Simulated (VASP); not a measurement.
# BaMg2 (P1) in VASP: notebook

One crystal, BaMg2, is run at these levels: PBE; tasks: single point.

Program: VASP 6.6.1. These are calculated values, not measurements. Logs are shortened: lines on timing, memory, paths and dates and some standing lists are left out, and cuts for length are marked.

### Step 1. The structure

The typed cell holds 12 atoms: a = 6.645 Å, b = 6.645 Å, c = 10.582 Å, α = 90.00°, β = 90.00°, γ = 120.00°.

The cell comes from a database or a generator and needn't be the stable form of this composition.

### Step 2. Single point, PBE

Input file INCAR:

```
  PREC = Accurate
  ENCUT = 520
  EDIFF = 1E-6
  ISMEAR = -1
  SIGMA = 0.17
  LREAL = False
  LASPH = True
  NELM = 60
  ALGO = Fast
  ISIF = 2
  LWAVE = False
  LCHARG = True
  GGA = PE
  LELF = True
  LVHAR = True
  NBANDS = 40
```

Input file KPOINTS:

```
regular mesh
0
Gamma
  2 2 1
```

Input file POSCAR:

```
BaMg2
1.0
    6.6447260000      0.0000000000      0.0000000000
   -3.3223630000      5.7545020000      0.0000000000
    0.0000000000      0.0000000000     10.5821190000
Ba Mg
4 8
Direct
    0.3229279039      0.7159264173      0.4185267620
    0.6436774504      0.2952297175      0.9371468985
    0.6682252006      0.3693977342      0.5495024201
    0.3584443324      0.6693020525      0.0100168974
    0.1481761286      0.3338255856      0.7369695994
    0.8628892650      0.1804326421      0.2141064564
    0.3764787774      0.1542270730      0.2613181727
    0.6537222328      0.8360932015      0.7239098332
    0.0652457977      0.0540098865     -0.0010489393
    0.0115058558      0.0623511817      0.5029521970
    0.8584906848      0.6919278158      0.2291885018
    0.1282535079      0.8487962990      0.7455501115
```

Potentials or basis: VASP PAW PBE potentials, release 64 (Ba_sv, Mg).

Started as:

```sh
> cat potpaw_PBE.64/Ba_sv/POTCAR potpaw_PBE.64/Mg/POTCAR > POTCAR
> mpirun -np 1 vasp_std > vasp.out
```

OUTCAR:

```text
PREC = Accurate
   ENCUT = 520
   EDIFF = 1E-6
   ISMEAR = -1
   LREAL = False
   LASPH = True
   NELM = 60
   ISIF = 2
   GGA = PE

 ion  position               nearest neighbor table
   1  0.323  0.716  0.419-   7 3.22  11 3.62   8 3.76  10 3.87  10 3.89  12 3.95   6 3.98   6 4.00
                             3 4.01   3 4.02   5 4.03  10 4.06  11 4.16   3 4.22   4 4.35
   2  0.644  0.295  0.937-   9 3.41   6 3.52   4 3.69   7 3.76  12 3.81   8 3.82  11 3.84   5 3.86
                             4 3.88   9 3.92  12 4.02   5 4.03   3 4.13   4 4.19
   3  0.668  0.369  0.550-   7 3.51   8 3.65  12 3.75  10 3.78  10 3.81   5 3.86  11 3.87   5 3.89
                             8 3.95   1 4.01   1 4.02  10 4.02  12 4.09   2 4.13   6 4.18   1 4.22
   4  0.358  0.669  0.010-   8 3.47   5 3.49   9 3.54  12 3.66   2 3.69   2 3.88   9 3.91   6 3.92
                            11 3.99   6 4.01   9 4.07  11 4.12   7 4.13   2 4.19   1 4.35
   5  0.148  0.334  0.737-  10 2.93  12 3.16   9 3.23   8 3.30   8 3.35   4 3.49  12 3.49   3 3.86
                             2 3.86   3 3.89   1 4.03   2 4.03
   6  0.863  0.180  0.214-   9 2.97   7 3.19  11 3.24  11 3.42  10 3.42   2 3.52   7 3.54   4 3.92
                             1 3.98   1 4.00   4 4.01   3 4.18
   7  0.376  0.154  0.261-   6 3.19   1 3.22  11 3.29   9 3.32  10 3.36  11 3.42   3 3.51   6 3.54
                             2 3.76   4 4.13
   8  0.654  0.836  0.724-  12 3.12  10 3.13   5 3.30   5 3.35   4 3.47  12 3.54   3 3.65   1 3.76
                             2 3.82   3 3.95
   9  0.065  0.054  0.999-   6 2.97  12 3.13  11 3.21   5 3.23   7 3.32   2 3.41   4 3.54   4 3.91
                             2 3.92   4 4.07
  10  0.012  0.062  0.503-   5 2.93   8 3.13  12 3.21   7 3.36   6 3.42  11 3.60   3 3.78   3 3.81
                             1 3.87   1 3.89   3 4.02   1 4.06
  11  0.858  0.692  0.229-   9 3.21   6 3.24   7 3.29   6 3.42   7 3.42  10 3.60   1 3.62   2 3.84
                             3 3.87   4 3.99   4 4.12   1 4.16
  12  0.128  0.849  0.746-   8 3.12   9 3.13   5 3.16  10 3.21   5 3.49   8 3.54   4 3.66   3 3.75
                             2 3.81   1 3.95   2 4.02   3 4.09

  LATTYP: Found a hexagonal cell.
 ALAT       =     6.6447260000
 C/A-ratio  =     1.5925591213

  Lattice vectors:

 A1 = (   6.6447260000,   0.0000000000,   0.0000000000)
 A2 = (  -3.3223630000,   5.7545020000,   0.0000000000)
 A3 = (   0.0000000000,   0.0000000000,  10.5821190000)

Analysis of symmetry for initial positions (statically):
=====================================================================
 Subroutine PRICEL returns:
 Original cell was already a primitive cell.

 Routine SETGRP: Setting up the symmetry group for a
 hexagonal supercell.

 Subroutine GETGRP returns: Found  1 space group operations
 (whereof  1 operations were pure point group operations)
 out of a pool of 24 trial point group operations.

The static configuration has the point symmetry C_1 .

Analysis of symmetry for dynamics (positions and initial velocities):
=====================================================================
 Subroutine PRICEL returns:
 Original cell was already a primitive cell.

 Routine SETGRP: Setting up the symmetry group for a
 hexagonal supercell.

 Subroutine GETGRP returns: Found  1 space group operations
 (whereof  1 operations were pure point group operations)
 out of a pool of 24 trial point group operations.

The dynamic configuration has the point symmetry C_1 .

 Subroutine INISYM returns: Found  1 space group operations
 (whereof  1 operations are pure point group operations),
 and found     1 'primitive' translations

----------------------------------------------------------------------------------------

                                     Primitive cell

  volume of cell :     404.6294

  direct lattice vectors                    reciprocal lattice vectors
     6.644726000  0.000000000  0.000000000     0.150495295  0.086888492  0.000000000
    -3.322363000  5.754502000  0.000000000     0.000000000  0.173776984  0.000000000
     0.000000000  0.000000000 10.582119000     0.000000000  0.000000000  0.094499032

  length of vectors
     6.644726000  6.644726418 10.582119000     0.173776995  0.173776984  0.094499032

  position of ions in fractional coordinates (direct lattice)
     0.322927904  0.715926417  0.418526762
     0.643677450  0.295229717  0.937146899
     0.668225201  0.369397734  0.549502420
     0.358444332  0.669302053  0.010016897
     0.148176129  0.333825586  0.736969599
     0.862889265  0.180432642  0.214106456
     0.376478777  0.154227073  0.261318173
     0.653722233  0.836093201  0.723909833
     0.065245798  0.054009886  0.998951061
     0.011505856  0.062351182  0.502952197
     0.858490685  0.691927816  0.229188502
     0.128253508  0.848796299  0.745550112

  ion indices of the primitive-cell ions
   primitive index   ion index
                 1           1
                 2           2
                 3           3
                 4           4
                 5           5
                 6           6
                 7           7
                 8           8
                 9           9
                10          10
                11          11
                12          12

----------------------------------------------------------------------------------------

 KPOINTS: regular mesh

Automatic generation of k-mesh.
 Grid dimensions read from file:
 generate k-points for:    2    2    1

 Generating k-lattice:

  Cartesian coordinates                     Fractional coordinates (reciprocal lattice)
     0.075247648  0.043444246  0.000000000     0.500000000  0.000000000  0.000000000
     0.000000000  0.086888492  0.000000000     0.000000000  0.500000000  0.000000000
     0.000000000  0.000000000  0.094499032     0.000000000  0.000000000  1.000000000

  Length of vectors
     0.086888497  0.086888492  0.094499032

  Shift w.r.t. Gamma in fractional coordinates (k-lattice)
     0.000000000  0.000000000  0.000000000

 Subroutine IBZKPT returns following result:
 ===========================================

 Found      4 irreducible k-points:

 Following reciprocal coordinates:
            Coordinates               Weight
  0.000000  0.000000  0.000000      1.000000
  0.500000 -0.000000  0.000000      1.000000
  0.000000  0.500000  0.000000      1.000000
  0.500000  0.500000  0.000000      1.000000
   k-points           NKPTS =      4   k-points in BZ     NKDIM =      4   number of bands    NBANDS=     40
   number of dos      NEDOS =    301   number of ions     NIONS =     12
   total plane-waves  NPLWV = 200000
   dimension x,y,z NGX =    50 NGY =   50 NGZ =   80
   dimension x,y,z NGXF=   100 NGYF=  100 NGZF=  160
   ions per type =               4   8
   NGX,Y,Z   is equivalent  to a cutoff of  12.51, 12.51, 12.57 a.u.
   NGXF,Y,Z  is equivalent  to a cutoff of  25.02, 25.02, 25.14 a.u.
 SYSTEM =  unknown system
   PREC   = accura    normal or accurate (medium, high low for compatibility)
   ISTART =      0    job   : 0-new  1-cont  2-samecut
   ICHARG =      2    charge: 1-file 2-atom 10-const
   ISPIN  =      1    spin polarized calculation?
   LNONCOLLINEAR =      F non collinear calculations
   LSORBIT =      F    spin-orbit coupling
   LASPH  =      T    aspherical Exc in radial PAW
   ENCUT  =  520.0 eV  38.22 Ry    6.18 a.u.  12.35 12.35 19.68*2*pi/ulx,y,z
   NELM   =     60;   NELMIN=  2; NELMDL= -5     # of ELM steps
   EDIFF  = 0.1E-05   stopping-criterion for ELM
   LREAL  =      F    real-space projection
   EDIFFG = 0.1E-04   stopping-criterion for IOM
   NSW    =      0    number of steps for IOM
   IBRION =     -1    ionic relax: 0-MD 1-quasi-New 2-CG
   NFREE  =      0    steps in history (QN), initial steepest desc. (CG)
   ISIF   =      2    stress and relaxation
   ISYM   =      2    0-nonsym 1-usesym 2-fastsym
   POTIM  = 0.5000    time-step for ionic-motion
   TEBEG  =    0.0;   TEEND  =   0.0 temperature during run
   PSTRESS=    0.0 pullay stress
   NELECT =      56.0000    total number of electrons
   NUPDOWN=      -1.0000    fix difference up-down
   EMIN   =  10.00;   EMAX   =-10.00  energy-range for DOS
   EFERMI =   0.00;   METHOD = LEGACY
   ISMEAR =    -1;   SIGMA  =   0.17  broadening in eV -4-tet -1-fermi 0-gaus
   EFERMI_NEDOS =   21; number of points for ismear=-14 and -15
   IALGO  =     68    algorithm
   IMIX   =      4    mixing-type and parameters
     AMIX     =   0.40;   BMIX     =  1.00
     AMIX_MAG =   1.60;   BMIX_MAG =  1.00
  volume/ion in A,a.u.               =      33.72       227.55
  Fermi-wavevector in a.u.,A,eV,Ry     =   0.846808  1.600235  9.756520  0.717084
  Thomas-Fermi vector in A             =   1.962214
   LORBIT       =      0    0 simple, 1 ext, 2 COOP (PROOUT), +10 PAW based schemes
   GGA     = PE    functional components
   LHFCALC =     F    Hartree Fock is set to
   AEXX    =    0.0000 exact exchange contribution
   IVDW    =     0    specifies the selected vdW correction
   LEPSILON=     F    determine dielectric tensor
   LRPA    =     F    only Hartree local field effects (RPA)
 non-spin polarized calculation
 RMM-DIIS sequential band-by-band and
  energy-cutoff  :      520.00
  volume of cell :      404.63
 maximum number of plane-waves:     10894
 NGX is ok and might be reduce to    50
   NGX = 25   NGY = 25   NGZ = 39

 number of electron      55.9999999 magnetization

 Free energy of the ion-electron system (eV)
  ---------------------------------------------------
  ext. energy  EPLUGINS =         0.00000000
  ---------------------------------------------------
  free energy    TOTEN  =       -20.28316453 eV

  energy without entropy =      -19.49110855  energy(sigma->0) =      -19.88713654

 E-fermi :   2.2172     XC(G=0):  -8.1571

 val. band max:        2.0509289350   @ k =   0.5000   0.5000   0.0000
 cond. band min:       2.2639659102   @ k =   0.0000   0.5000   0.0000
 fundamental gap:      0.2130369752
 Fermi energy:         2.2172314660

 k-point     1 :       0.0000    0.0000    0.0000
  band No.  band energies     occupation
      1     -26.2848      2.00000
      2     -26.2295      2.00000
      3     -26.1967      2.00000
      4     -26.1095      2.00000
      5     -11.8705      2.00000
      6     -11.7013      2.00000
[... 32 lines left out ...]
     39       4.4473      0.00000
     40       4.8606      0.00000

 k-point     2 :       0.5000   -0.0000    0.0000
  band No.  band energies     occupation
      1     -26.2710      2.00000
      2     -26.2195      2.00000
      3     -26.2057      2.00000
      4     -26.1247      2.00000
      5     -11.8916      2.00000
      6     -11.6981      2.00000
[... 32 lines left out ...]
     39       4.2383      0.00001
     40       4.2699      0.00001

 k-point     3 :       0.0000    0.5000    0.0000
  band No.  band energies     occupation
      1     -26.2706      2.00000
      2     -26.2134      2.00000
      3     -26.1798      2.00000
      4     -26.1576      2.00000
      5     -11.7820      2.00000
      6     -11.6909      2.00000
[... 32 lines left out ...]
     39       4.1300      0.00003
     40       4.3149      0.00001

 k-point     4 :       0.5000    0.5000    0.0000
  band No.  band energies     occupation
      1     -26.2754      2.00000
      2     -26.2095      2.00000
      3     -26.1910      2.00000
      4     -26.1454      2.00000
      5     -11.8090      2.00000
      6     -11.7272      2.00000
[... 32 lines left out ...]
     39       4.1031      0.00003
     40       4.4100      0.00001

------------------------ aborting loop because EDIFF is reached ----------------------------------------

  FORCE on cell =-STRESS in cart. coord.  units (eV):
  Direction    XX          YY          ZZ          XY          YZ          ZX
  --------------------------------------------------------------------------------------
  -------------------------------------------------------------------------------------
  Total        2.4949167      4.1613717     -0.1875813     -0.5508687      0.0384953      0.3284809
  in kB        9.8789131     16.4774359     -0.7427500     -2.1812288      0.1524265      1.3006585
  external PRESSURE =       8.5378663 kB  Pullay stress =       0.0000000 kB

 VOLUME and BASIS-vectors are now :
 -----------------------------------------------------------------------------
  energy-cutoff  :      520.00
  volume of cell :      404.63
      direct lattice vectors                 reciprocal lattice vectors
     6.644726000  0.000000000  0.000000000     0.150495295  0.086888492  0.000000000
    -3.322363000  5.754502000  0.000000000     0.000000000  0.173776984  0.000000000
     0.000000000  0.000000000 10.582119000     0.000000000  0.000000000  0.094499032

 POSITION                                       TOTAL-FORCE (eV/Angst)
 -----------------------------------------------------------------------------------
     -0.23280      4.11980      4.42890         0.633080     -0.682238      0.354378
      3.29620      1.69890      9.91700         0.380914      0.622713     -0.262721
      3.21290      2.12570      5.81490        -0.014678      0.001487      0.082480
      0.15810      3.85150      0.10600        -0.153077      0.059718      0.769375
     -0.12450      1.92100      7.79870         0.001402      0.173242      0.002732
      5.13420      1.03830      2.26570        -0.019808      0.015733      0.660850
      1.98920      0.88750      2.76530        -0.667902      0.630369     -0.782328
      1.56600      4.81130      7.66050         0.018131      0.136282      0.015699
      0.25410      0.31080     10.57102        -0.315856     -0.598833     -0.124037
     -0.13070      0.35880      5.32230         0.060998     -0.297667     -0.581650
      3.40560      3.98170      2.42530        -0.150867      0.001771     -0.014344
     -1.96780      4.88440      7.88950         0.227663     -0.062576     -0.120434
 -----------------------------------------------------------------------------------
    total drift:                               -0.001065     -0.000156     -0.000579

  FREE ENERGIE OF THE ION-ELECTRON SYSTEM (eV)
  ---------------------------------------------------
  free  energy   TOTEN  =       -20.2831645287 eV

  energy  without entropy=      -19.4911085474  energy(sigma->0) =      -19.88713654
```

Wall time 1.9 min (1 thread of Intel Xeon Platinum 8559C (Emerald Rapids), shared host); peak memory 0.47 GiB.

Results:

```
Free energy            : -20.2832 eV
Pressure               : 0.9 GPa
Largest force          : 1.206 eV/Å
Band gap on the k mesh : none (metal or under the smearing width)
```

Forces on the atoms (eV/Å):
```
Ba   0.633 -0.682  0.354
Ba   0.381  0.623 -0.263
Ba  -0.015  0.001  0.082
Ba  -0.153  0.060  0.769
Mg   0.001  0.173  0.003
Mg  -0.020  0.016  0.661
Mg  -0.668  0.630 -0.782
Mg   0.018  0.136  0.016
Mg  -0.316 -0.599 -0.124
Mg   0.061 -0.298 -0.582
Mg  -0.151  0.002 -0.014
Mg   0.228 -0.063 -0.120
```

Stress tensor (GPa, compression positive):
```
 0.99 -0.22  0.13
-0.22  1.65  0.02
 0.13  0.02 -0.07
```

Caveat: the k mesh is coarse (spacing up to 0.59 Å⁻¹), so the values aren't converged; forces of over 1 eV/Å show positions far from the minimum, so gaps and moduli don't describe the material at rest. Spin-orbit coupling is left out, which matters for the levels of Ba.

### Step 3. Single point, PBE

Input file INCAR:

```
SYSTEM = BaMg2
PREC = Accurate ; ENCUT = 520
EDIFF = 1E-6 ; ISMEAR = -1
SIGMA = 0.17 ; LREAL = .False.
LASPH = .True. ; NELM = 80
ALGO = Fast ; ISIF = 2
LWAVE = .False. ; LCHARG = .False.
GGA = PE ; NBANDS = 40
```

Input file KPOINTS:

```
regular mesh
0
Gamma
  2 2 1
  0 0 0
```

Input file POSCAR:

```
BaMg2
1.0
    6.6447260000      0.0000000000      0.0000000000
   -3.3223630000      5.7545020000      0.0000000000
    0.0000000000      0.0000000000     10.5821190000
Ba Mg
4 8
Direct
    0.3526508354      0.7084018739      0.4408190836
    0.6020638204      0.3078980596      0.9458030098
    0.6160853820      0.3158049124      0.5722199873
    0.3836248247      0.6748455383      0.0194290009
    0.1006292791      0.2770178896      0.7311579089
    0.8392844064      0.1781909190      0.2391109002
    0.3295455846      0.2275609601      0.2633971514
    0.6411787923      0.8636194757      0.7264802068
    0.0927345457      0.1390563423      0.0408991810
   -0.0868382263     -0.0159874825      0.4892498374
    0.9007643755      0.6578849047      0.2312769305
    0.1429610436      0.8646968930      0.7762811966
```

Potentials or basis: VASP PAW PBE potentials, release 64 (Ba_sv, Mg).

Started as:

```sh
> cat potpaw_PBE.64/Ba_sv/POTCAR potpaw_PBE.64/Mg/POTCAR > POTCAR
> mpirun -np 1 vasp_std > vasp.out
```

Run time: 1.8 min. Hardware: 1 thread of Intel Xeon Platinum 8559C (Emerald Rapids), shared host; peak memory 0.46 GiB.

Results (log left out):

```yaml
Free_energy: -18.9043 eV
Pressure: 2.0 GPa
Largest_force: 2.188 eV/Å
Band_gap_on_the_k_mesh: none (metal or under the smearing width)
```

Forces on the atoms (eV/Å):
```
Ba  -0.801 -0.630 -0.280
Ba   1.494  0.672 -0.352
Ba   0.042  0.668 -0.193
Ba  -0.428  0.961  0.509
Mg  -0.043  0.777  0.434
Mg  -0.417  0.004  0.558
Mg   0.595 -0.261  0.359
Mg   0.160 -0.524  0.373
Mg  -0.821 -1.782 -0.969
Mg   0.964  0.294 -0.176
Mg  -0.506  0.460  0.108
Mg  -0.240 -0.639 -0.370
```

Stress tensor (GPa, compression positive):
```
2.48 0.16 0.23
0.16 2.84 0.13
0.23 0.13 0.55
```

Levels at points of the mesh, in eV from the Fermi level:
| k point | band 25 | band 26 | band 27 | band 28 | band 29 | band 30 |
| --- | --- | --- | --- | --- | --- | --- |
| (0.00, 0.00, 0.00) | -0.64 | -0.53 | -0.40 | -0.34 | -0.27 | -0.09 |
| (0.50, 0.00, 0.00) | -1.03 | -0.47 | -0.23 | 0.22 | 0.34 | 0.43 |
| (0.00, 0.50, 0.00) | -1.00 | -0.60 | -0.25 | -0.04 | 0.32 | 0.39 |
| (0.50, 0.50, 0.00) | -1.04 | -0.55 | -0.30 | 0.07 | 0.24 | 0.44 |

Caveat: the k mesh is coarse (spacing up to 0.59 Å⁻¹), so the values aren't converged; forces of over 1 eV/Å show positions far from the minimum, so gaps and moduli don't describe the material at rest.

(Part 1 of 2 ends here.)
